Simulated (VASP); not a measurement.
# TeRh: accuracy against cost in the plane-wave cutoff and PAW data sets

Aim: find what the plane-wave cutoff and PAW data sets change for TeRh, and what they cost. The atoms are off their equilibrium sites, so that forces can be compared too. The series runs use LDA. The plane-wave cutoff tried: ENCUT = 150; ENCUT = 190; ENCUT = 220; ENCUT = 250; ENCUT = 280; ENCUT = 320; ENCUT = 400; ENCUT = 490. The PAW data sets tried: minimal 64: Te Rh; recommended 64: Te Rh_pv; recommended 54: Te Rh_pv; gw 64: Te_GW Rh_sv_GW. The atoms of the start are displaced at random from the sites of a P6_3/mmc cell.

Main program and level: VASP 6.6.1; LDA, no spin polarisation; plane waves and PAW (Te, Rh_pv), in the first sound run; inputs show where later runs differ.

**1. The starting structure**

Symmetry: P1, No. 1, triclinic system. Conventional cell: a = 3.990 Å, b = 3.990 Å, c = 5.660 Å, α = 90.00°, β = 90.00°, γ = 120.00°. Te has 6 Rh at 2.66 to 2.74 Å nearest. Nearest to Te lie 6 Rh at 2.66 to 2.73 Å. Nearest to Rh lie 6 Te at 2.66 to 2.73 Å and 2 Rh at 2.82 to 2.85 Å. Nearest to Rh lie 6 Te at 2.66 to 2.74 Å and 2 Rh at 2.82 to 2.85 Å. Farther neighbours and most contacts between anions are not listed.

**2. Plane-wave cutoff: ENCUT = 150**

The basis grows with ENCUT, and energy and stress both move with it. LDA, the lowest rung, knows the local density alone.

The input, INCAR:

```
SYSTEM = TeRh
PREC = Accurate
ENCUT = 150
EDIFF = 1E-06
NELM = 100
ISMEAR = -1
SIGMA = 0.05
LREAL = .FALSE.
ALGO = Normal
GGA = CA
NBANDS = 27
LASPH = .TRUE.
LORBIT = 11
LWAVE = .FALSE.
LCHARG = .FALSE.
KPAR = 4
ISIF = 2
```

The input, POSCAR:

```
TeRh
1.0
    3.9900000000      0.0000000000      0.0000000000
   -1.9950000000      3.4554413611      0.0000000000
    0.0000000000      0.0000000000      5.6600000000
Te Rh
2 2
Direct
    0.3397600000      0.6655270000      0.2490120000
    0.6620860000      0.3246780000      0.7540890000
    0.0018190000      0.0002430000     -0.0048930000
   -0.0073410000     -0.0152470000      0.4977690000
```

The input, KPOINTS:

```
Automatic mesh
0
Gamma
7 7 4
0 0 0
```

The projector-augmented-wave data sets are Te and Rh_pv (PBE family, release 64).

Started as:

```sh
$ mpirun -np 4 vasp_std
```

What it wrote:

```text
[banner, memory and clock lines left out]
running    4 mpi-ranks, on    1 nodes
 distrk:  each k-point on    1 cores,    4 groups
 distr:  one band on    1 cores,    1 groups

 POSCAR found type information on POSCAR TeRh
 POSCAR found :  2 types and       4 ions
|                                                                             |
|               ----> ADVICE to this user running VASP <----                  |
|                                                                             |
|     You enforced a specific xc type in the INCAR file but a different       |
|     [... a line on the potential file left out ...]
|     I HOPE YOU KNOW WHAT YOU ARE DOING!                                     |
|                                                                             |

 LDA part: xc-table for (Slater(with rela. corr.)+CA(PZ))
 , standard interpolation
 POSCAR, INCAR and KPOINTS ok, starting setup
 FFT: planning ... GRIDC
 FFT: planning ... GRID_SOFT
 FFT: planning ... GRID
 WAVECAR not read
 entering main loop
       N       E                     dE             d eps       ncg     rms          rms(c)
DAV:   1     0.126973752566E+03    0.12697E+03   -0.13285E+04  7037   0.572E+02
DAV:   2    -0.164822975757E+02   -0.14346E+03   -0.14028E+03  6683   0.199E+02
DAV:   3    -0.200842466378E+02   -0.36019E+01   -0.35606E+01  6067   0.286E+01
DAV:   4    -0.201148177072E+02   -0.30571E-01   -0.30521E-01  6083   0.251E+00
DAV:   5    -0.201150973897E+02   -0.27968E-03   -0.27965E-03  5914   0.223E-01    0.514E+01
DAV:   6    -0.164308279109E+02    0.36843E+01   -0.18472E+01  5622   0.295E+01    0.175E+01
DAV:   7    -0.155884772859E+02    0.84235E+00   -0.31838E+00  5502   0.105E+01    0.114E+01
DAV:   8    -0.153369065351E+02    0.25157E+00   -0.88507E-01  5818   0.646E+00    0.213E+00
DAV:   9    -0.153346900346E+02    0.22165E-02   -0.28843E-02  5862   0.108E+00    0.114E+00
DAV:  10    -0.153329774468E+02    0.17126E-02   -0.10661E-02  5763   0.685E-01    0.174E-01
DAV:  11    -0.153327383226E+02    0.23912E-03   -0.15044E-03  5709   0.392E-01    0.794E-02
DAV:  12    -0.153327192114E+02    0.19111E-04   -0.15475E-04  5796   0.870E-02    0.390E-02
DAV:  13    -0.153327121643E+02    0.70471E-05   -0.10823E-05  5718   0.198E-02    0.183E-02
DAV:  14    -0.153327116067E+02    0.55761E-06   -0.15499E-06  3281   0.878E-03
   1 F= -.15332712E+02 E0= -.15327156E+02  d E =-.111102E-01
```

The job ended after 10 s (4 MPI ranks of AMD EPYC 7R43, shared host; peak memory 0.39 GiB).

The logs omit lines about the potential files and the build; timing stands in the text.

OUTCAR, selected parts (step 2):

```text
ion  position               nearest neighbor table
   1  0.340  0.666  0.249-   4 2.66   4 2.70   3 2.70   3 2.71   3 2.73   4 2.74   2 3.61   2 3.62
                             2 3.65   2 3.66   2 3.66
   2  0.662  0.325  0.754-   3 2.66   3 2.67   4 2.70   3 2.70   4 2.73   4 2.73   1 3.61   1 3.62
                             1 3.65   1 3.66   1 3.66
   3  0.002  0.000  0.995-   2 2.66   2 2.67   1 2.70   2 2.70   1 2.71   1 2.73   4 2.82   4 2.85

  LATTYP: Found a hexagonal cell.
 ALAT       =     3.9900000000
 C/A-ratio  =     1.4185463659

 Subroutine GETGRP returns: Found  1 space group operations
 (whereof  1 operations were pure point group operations)

The static configuration has the point symmetry C_1 .

 Found     99 irreducible k-points:

   k-points           NKPTS =     99   k-points in BZ     NKDIM =     99   number of bands    NBANDS=     27

   dimension x,y,z NGX =    16 NGY =   16 NGZ =   24
   dimension x,y,z NGXF=    32 NGYF=   32 NGZF=   48

   ENCUT  =  150.0 eV  11.02 Ry    3.32 a.u.   3.98  3.98  5.65*2*pi/ulx,y,z

   NELECT =      42.0000    total number of electrons

 k-points in reciprocal lattice and weights: Automatic mesh
   0.00000000  0.00000000  0.00000000       0.005
   0.14285714 -0.00000000  0.00000000       0.010
   0.00000000  0.14285714  0.00000000       0.010
  -0.14285714  0.14285714  0.00000000       0.010
   0.28571429 -0.00000000  0.00000000       0.010
   0.00000000  0.28571429  0.00000000       0.010
  -0.28571429  0.28571429  0.00000000       0.010
   0.42857143  0.00000000  0.00000000       0.010
   0.00000000  0.42857143  0.00000000       0.010
[...]
-0.28571429 -0.42857143  0.50000000       0.010
   0.42857143  0.28571429  0.50000000       0.010

 average (electrostatic) potential at core
       1 -84.9539       2 -84.9713       3 -74.6928       4 -74.6322

 E-fermi :  10.0572

 k-point     1 :       0.0000    0.0000    0.0000
  band No.  band energies     occupation
    ...
     16       7.5651      2.00000
     17       8.6292      2.00000
     18       8.6593      2.00000
     19       9.2646      2.00000
     20       9.3553      2.00000
     21      10.6265      0.00002
     22      11.2112      0.00000
     23      12.8301      0.00000
     24      13.3320      0.00000
     25      13.4368      0.00000
    ...

 k-point     2 :       0.1429   -0.0000    0.0000
  band No.  band energies     occupation
    ...
     16       7.4688      2.00000
     17       8.5463      2.00000
     18       8.6425      2.00000
     19       8.7550      2.00000
     20       9.3631      2.00000
     21      10.9274      0.00000
     22      11.2636      0.00000
     23      11.9039      0.00000
     24      12.8564      0.00000
     25      14.0253      0.00000
    ...

 k-point     3 :       0.0000    0.1429    0.0000
  band No.  band energies     occupation
    ...
     16       7.4722      2.00000
     17       8.5944      2.00000
     18       8.6478      2.00000
     19       8.7654      2.00000
     20       9.2863      2.00000
     21      10.9147      0.00000
     22      11.2494      0.00000
     23      11.8359      0.00000
     24      12.9764      0.00000
     25      14.0672      0.00000
    ...

  Total     -151.7807982   -152.2999164   -151.6243008      0.2731233     -0.0109017      0.0212496
  in kB    -3116.2662820  -3126.9244845  -3113.0531772      5.6075931     -0.2238268      0.4362829
  external PRESSURE =   -3118.7479812 kB  Pullay stress =       0.0000000 kB

  energy-cutoff  :      150.00
  volume of cell :       78.04
      direct lattice vectors                 reciprocal lattice vectors
     3.990000000  0.000000000  0.000000000     0.250626566  0.144699316  0.000000000
    -1.995000000  3.455441361  0.000000000     0.000000000  0.289398631  0.000000000
     0.000000000  0.000000000  5.660000000     0.000000000  0.000000000  0.176678445

 POSITION                                       TOTAL-FORCE (eV/Angst)
 -----------------------------------------------------------------------------------
      0.02792      2.29969      1.40941        -0.187601     -0.166866      0.067181
      1.99399      1.12191      4.26814         0.090176      0.095931     -0.275487
      0.00677      0.00084      5.63231         0.026363     -0.031242      0.219696
      1.99613      3.40276      2.81737         0.071061      0.102177     -0.011390
 -----------------------------------------------------------------------------------
    total drift:                               -0.000495      0.000726      0.003113

  FREE ENERGIE OF THE ION-ELECTRON SYSTEM (eV)
  ---------------------------------------------------
  free  energy   TOTEN  =       -15.3327116067 eV

  energy  without entropy=      -15.3216013599  energy(sigma->0) =      -15.32715648

 total charge
# of ion       s       p       d       tot
------------------------------------------
    1        1.382   1.912   0.111   3.405
    2        1.382   1.911   0.115   3.407
    3        0.323   6.506   8.008  14.838
    4        0.316   6.497   8.004  14.817
--------------------------------------------------
tot          3.403  16.826  16.238  36.467

[... 3 further parts left out ...]
```

This run has no spin polarisation, although Rh can carry a moment. The k-mesh is coarse for a metal. The PAW data sets were made with PBE, though LDA sets exist; this is a small mismatch.

Numbers from this step:

* SCF cycles: 14
* electrons: 42
* bands: 27
* irreducible k-points: 99
* symmetry operations: 1
* free energy (TOTEN): -15.33 eV
* energy at zero smearing: -15.33 eV
* Fermi energy: 10.06 eV
* pressure: -311.9 GPa
* metallic: yes

The series starts at -3.8318 eV an atom and -311.87 GPa, after 14 cycles in 10 s.

**3. Plane-wave cutoff: ENCUT = 190**

INCAR: that of step 2 with these lines changed.

```diff
@@ -2,3 +2,3 @@
 PREC = Accurate
-ENCUT = 150
+ENCUT = 190
 EDIFF = 1E-06
```

POSCAR is that of step 2.

KPOINTS is that of step 2.

Started as:

```sh
$ mpirun -np 4 vasp_std
```

What it wrote:

```text
[banner, memory and clock lines left out]
running    4 mpi-ranks, on    1 nodes
[...]
[... a notice as in an earlier step ...]

 LDA part: xc-table for (Slater(with rela. corr.)+CA(PZ))
 , standard interpolation
 POSCAR, INCAR and KPOINTS ok, starting setup
[...]
entering main loop
       N       E                     dE             d eps       ncg     rms          rms(c)
DAV:   1     0.171747506153E+03    0.17175E+03   -0.14640E+04  6538   0.701E+02
DAV:   2    -0.207041752544E+02   -0.19245E+03   -0.18848E+03  6515   0.246E+02
DAV:   3    -0.261645811499E+02   -0.54604E+01   -0.53889E+01  6050   0.397E+01
DAV:   4    -0.262234482554E+02   -0.58867E-01   -0.58801E-01  6042   0.399E+00
[...]
DAV:  12    -0.253017922553E+02    0.58595E-04   -0.21622E-04  5932   0.103E-01    0.366E-02
DAV:  13    -0.253017895666E+02    0.26887E-05   -0.17212E-05  5732   0.262E-02    0.115E-02
DAV:  14    -0.253017895876E+02   -0.20947E-07   -0.11664E-06  3276   0.866E-03
   1 F= -.25301790E+02 E0= -.25292490E+02  d E =-.185987E-01
```

Elapsed: 15 s, on 4 MPI ranks; peak memory 0.48 GiB; 56 s of CPU time.

From OUTCAR (step 3):

```text
  Total      -34.1698000    -34.5662181    -34.5256496      0.2077169     -0.0091784      0.0200117
  in kB     -701.5524822   -709.6914834   -708.8585576      4.2647107     -0.1884441      0.4108682
  external PRESSURE =    -706.7008411 kB  Pullay stress =       0.0000000 kB

 POSITION                                       TOTAL-FORCE (eV/Angst)
 -----------------------------------------------------------------------------------
      0.02792      2.29969      1.40941        -0.170729     -0.153057      0.072784
      1.99399      1.12191      4.26814         0.091244      0.094686     -0.255822
      0.00677      0.00084      5.63231         0.020094     -0.035360      0.160426
      1.99613      3.40276      2.81737         0.059391      0.093731      0.022613
 -----------------------------------------------------------------------------------
    total drift:                               -0.000278      0.000190     -0.002584

  FREE ENERGIE OF THE ION-ELECTRON SYSTEM (eV)
  ---------------------------------------------------
  free  energy   TOTEN  =       -25.3017895876 eV

  energy  without entropy=      -25.2831908400  energy(sigma->0) =      -25.29249021

[... 1 part as in an earlier step ...]

[... 2 further parts left out ...]
[key lines of the parts left out:]
E-fermi :  10.2319
```

Against the run before the energy moves by -2491.33 meV an atom and the pressure by +241.20 GPa, after 14 cycles in 15 s.

**4. Plane-wave cutoff: ENCUT = 220**

INCAR: that of step 3 with these lines changed.

```diff
@@ -2,3 +2,3 @@
 PREC = Accurate
-ENCUT = 190
+ENCUT = 220
 EDIFF = 1E-06
```

POSCAR is that of step 3.

KPOINTS is that of step 3.

Started as:

```sh
$ mpirun -np 4 vasp_std
```

What it wrote:

```text
[... set-up lines as in an earlier step ...]
 entering main loop
       N       E                     dE             d eps       ncg     rms          rms(c)
DAV:   1     0.200292325278E+03    0.20029E+03   -0.15626E+04  6362   0.788E+02
DAV:   2    -0.200225767758E+02   -0.22031E+03   -0.21603E+03  6441   0.273E+02
DAV:   3    -0.265773906478E+02   -0.65548E+01   -0.64813E+01  6115   0.469E+01
DAV:   4    -0.266564599513E+02   -0.79069E-01   -0.79000E-01  6001   0.497E+00
[...]
DAV:  12    -0.261201088801E+02    0.47245E-04   -0.19616E-04  5979   0.999E-02    0.682E-02
DAV:  13    -0.261201021519E+02    0.67282E-05   -0.25135E-05  5723   0.336E-02    0.274E-02
DAV:  14    -0.261201016775E+02    0.47437E-06   -0.30904E-06  4354   0.136E-02
   1 F= -.26120102E+02 E0= -.26110846E+02  d E =-.185122E-01
```

Run time: 15 s. Hardware: 4 MPI ranks; peak memory 0.54 GiB.

Parts of OUTCAR (step 4):

```text
  Total       -9.4312117     -9.7956508    -10.2519254      0.1939486     -0.0117397      0.0185558
  in kB     -193.6356076   -201.1180372   -210.4859765      3.9820296     -0.2410314      0.3809765
  external PRESSURE =    -201.7465405 kB  Pullay stress =       0.0000000 kB

 POSITION                                       TOTAL-FORCE (eV/Angst)
 -----------------------------------------------------------------------------------
      0.02792      2.29969      1.40941        -0.181278     -0.162133      0.063946
      1.99399      1.12191      4.26814         0.092909      0.096713     -0.273031
      0.00677      0.00084      5.63231         0.025502     -0.032618      0.187168
      1.99613      3.40276      2.81737         0.062867      0.098038      0.021917
 -----------------------------------------------------------------------------------
    total drift:                                0.000519     -0.000181     -0.002984

  FREE ENERGIE OF THE ION-ELECTRON SYSTEM (eV)
  ---------------------------------------------------
  free  energy   TOTEN  =       -26.1201016775 eV

  energy  without entropy=      -26.1015894794  energy(sigma->0) =      -26.11084558

[... 1 part as in an earlier step ...]

[... 2 further parts left out ...]
[key lines of the parts left out:]
E-fermi :  10.3004
```

Against the run before the energy moves by -204.59 meV an atom and the pressure by +50.50 GPa, after 14 cycles in 15 s.

**5. Plane-wave cutoff: ENCUT = 250**

INCAR: that of step 4 with these lines changed.

```diff
@@ -2,3 +2,3 @@
 PREC = Accurate
-ENCUT = 220
+ENCUT = 250
 EDIFF = 1E-06
```

POSCAR is that of step 4.

KPOINTS is that of step 4.

Started as:

```sh
$ mpirun -np 4 vasp_std
```

What it wrote:

```text
[... set-up lines as in an earlier step ...]
 entering main loop
       N       E                     dE             d eps       ncg     rms          rms(c)
DAV:   1     0.226346997262E+03    0.22635E+03   -0.16484E+04  6282   0.869E+02
DAV:   2    -0.189685065683E+02   -0.24532E+03   -0.24052E+03  6363   0.295E+02
DAV:   3    -0.267140831658E+02   -0.77456E+01   -0.76444E+01  6075   0.535E+01
DAV:   4    -0.268146593720E+02   -0.10058E+00   -0.10047E+00  6095   0.588E+00
[...]
DAV:  12    -0.263592849628E+02    0.29845E-04   -0.17273E-04  5949   0.980E-02    0.651E-02
DAV:  13    -0.263592812933E+02    0.36695E-05   -0.20476E-05  5820   0.304E-02    0.217E-02
DAV:  14    -0.263592812953E+02   -0.20600E-08   -0.14372E-06  3290   0.102E-02
   1 F= -.26359281E+02 E0= -.26350038E+02  d E =-.184857E-01
```

It took 21 s on 4 MPI ranks; peak memory 0.56 GiB; 80 s of CPU time.

Parts of OUTCAR (step 5):

```text
  Total       -2.2856051     -2.6412202     -3.1264069      0.1900684     -0.0109371      0.0182283
  in kB      -46.9265825    -54.2278435    -64.1893861      3.9023624     -0.2245540      0.3742516
  external PRESSURE =     -55.1146041 kB  Pullay stress =       0.0000000 kB

 POSITION                                       TOTAL-FORCE (eV/Angst)
 -----------------------------------------------------------------------------------
      0.02792      2.29969      1.40941        -0.185073     -0.165457      0.061835
      1.99399      1.12191      4.26814         0.093970      0.097772     -0.278043
      0.00677      0.00084      5.63231         0.026031     -0.033709      0.194948
      1.99613      3.40276      2.81737         0.065072      0.101394      0.021259
 -----------------------------------------------------------------------------------
    total drift:                               -0.000118     -0.000140     -0.000947

  FREE ENERGIE OF THE ION-ELECTRON SYSTEM (eV)
  ---------------------------------------------------
  free  energy   TOTEN  =       -26.3592812953 eV

  energy  without entropy=      -26.3407955466  energy(sigma->0) =      -26.35003842

[... 1 part as in an earlier step ...]

[... 2 further parts left out ...]
[key lines of the parts left out:]
E-fermi :  10.3150
```

Against the run before the energy moves by -59.80 meV an atom and the pressure by +14.66 GPa, after 14 cycles in 21 s.

**6. Plane-wave cutoff: ENCUT = 280**

INCAR: that of step 5 with these lines changed.

```diff
@@ -2,3 +2,3 @@
 PREC = Accurate
-ENCUT = 250
+ENCUT = 280
 EDIFF = 1E-06
```

POSCAR is that of step 5.

KPOINTS is that of step 5.

Started as:

```sh
$ mpirun -np 4 vasp_std
```

What it wrote:

```text
[... set-up lines as in an earlier step ...]
 entering main loop
       N       E                     dE             d eps       ncg     rms          rms(c)
DAV:   1     0.248588560660E+03    0.24859E+03   -0.17376E+04  6282   0.942E+02
DAV:   2    -0.180409750263E+02   -0.26663E+03   -0.26149E+03  6404   0.313E+02
DAV:   3    -0.267163616593E+02   -0.86754E+01   -0.85680E+01  6088   0.579E+01
DAV:   4    -0.268387587767E+02   -0.12240E+00   -0.12198E+00  6097   0.666E+00
[...]
DAV:  12    -0.263964274586E+02    0.29878E-04   -0.17174E-04  5945   0.100E-01    0.633E-02
DAV:  13    -0.263964239357E+02    0.35229E-05   -0.22024E-05  5804   0.318E-02    0.189E-02
DAV:  14    -0.263964239905E+02   -0.54822E-07   -0.13855E-06  3325   0.103E-02
   1 F= -.26396424E+02 E0= -.26387197E+02  d E =-.184532E-01
```

The job ended after 21 s (4 MPI ranks; peak memory 0.61 GiB; 78 s of CPU time).

OUTCAR, selected parts (step 6):

```text
  Total       -0.8453204     -1.1998708     -1.7331732      0.1893565     -0.0108931      0.0181835
  in kB      -17.3555773    -24.6349797    -35.5844038      3.8877472     -0.2236504      0.3733313
  external PRESSURE =     -25.8583202 kB  Pullay stress =       0.0000000 kB

 POSITION                                       TOTAL-FORCE (eV/Angst)
 -----------------------------------------------------------------------------------
      0.02792      2.29969      1.40941        -0.185080     -0.165535      0.061239
      1.99399      1.12191      4.26814         0.094059      0.097912     -0.278328
      0.00677      0.00084      5.63231         0.025790     -0.034441      0.195811
      1.99613      3.40276      2.81737         0.065230      0.102064      0.021277
 -----------------------------------------------------------------------------------
    total drift:                               -0.000213     -0.000114      0.000425

  FREE ENERGIE OF THE ION-ELECTRON SYSTEM (eV)
  ---------------------------------------------------
  free  energy   TOTEN  =       -26.3964239905 eV

  energy  without entropy=      -26.3779707933  energy(sigma->0) =      -26.38719739

[... 1 part as in an earlier step ...]

[... 2 further parts left out ...]
[key lines of the parts left out:]
E-fermi :  10.3180
```

Against the run before the energy moves by -9.29 meV an atom and the pressure by +2.93 GPa, after 14 cycles in 21 s.

[end of part 1 of 2]

[Lines on the potential files, build, host, timing and source positions are cut from VASP's logs without a mark.]

[Logs are printed without paths, hosts, clocks, repeated set-up lines and the standing remarks that a program may print on its own settings, such as how far it seeks lower states.]

[Hosts, paths, dates, database ids (printed as entryN), source tags and the programs' standing remarks are cut or masked in the printed files.]

[A measured line is paired with the nearest computed mode of its activity, which favours agreement.]

[In band tables of VASP the shares of atoms and orbitals are scaled to a sum of 1 inside the atoms' spheres.]
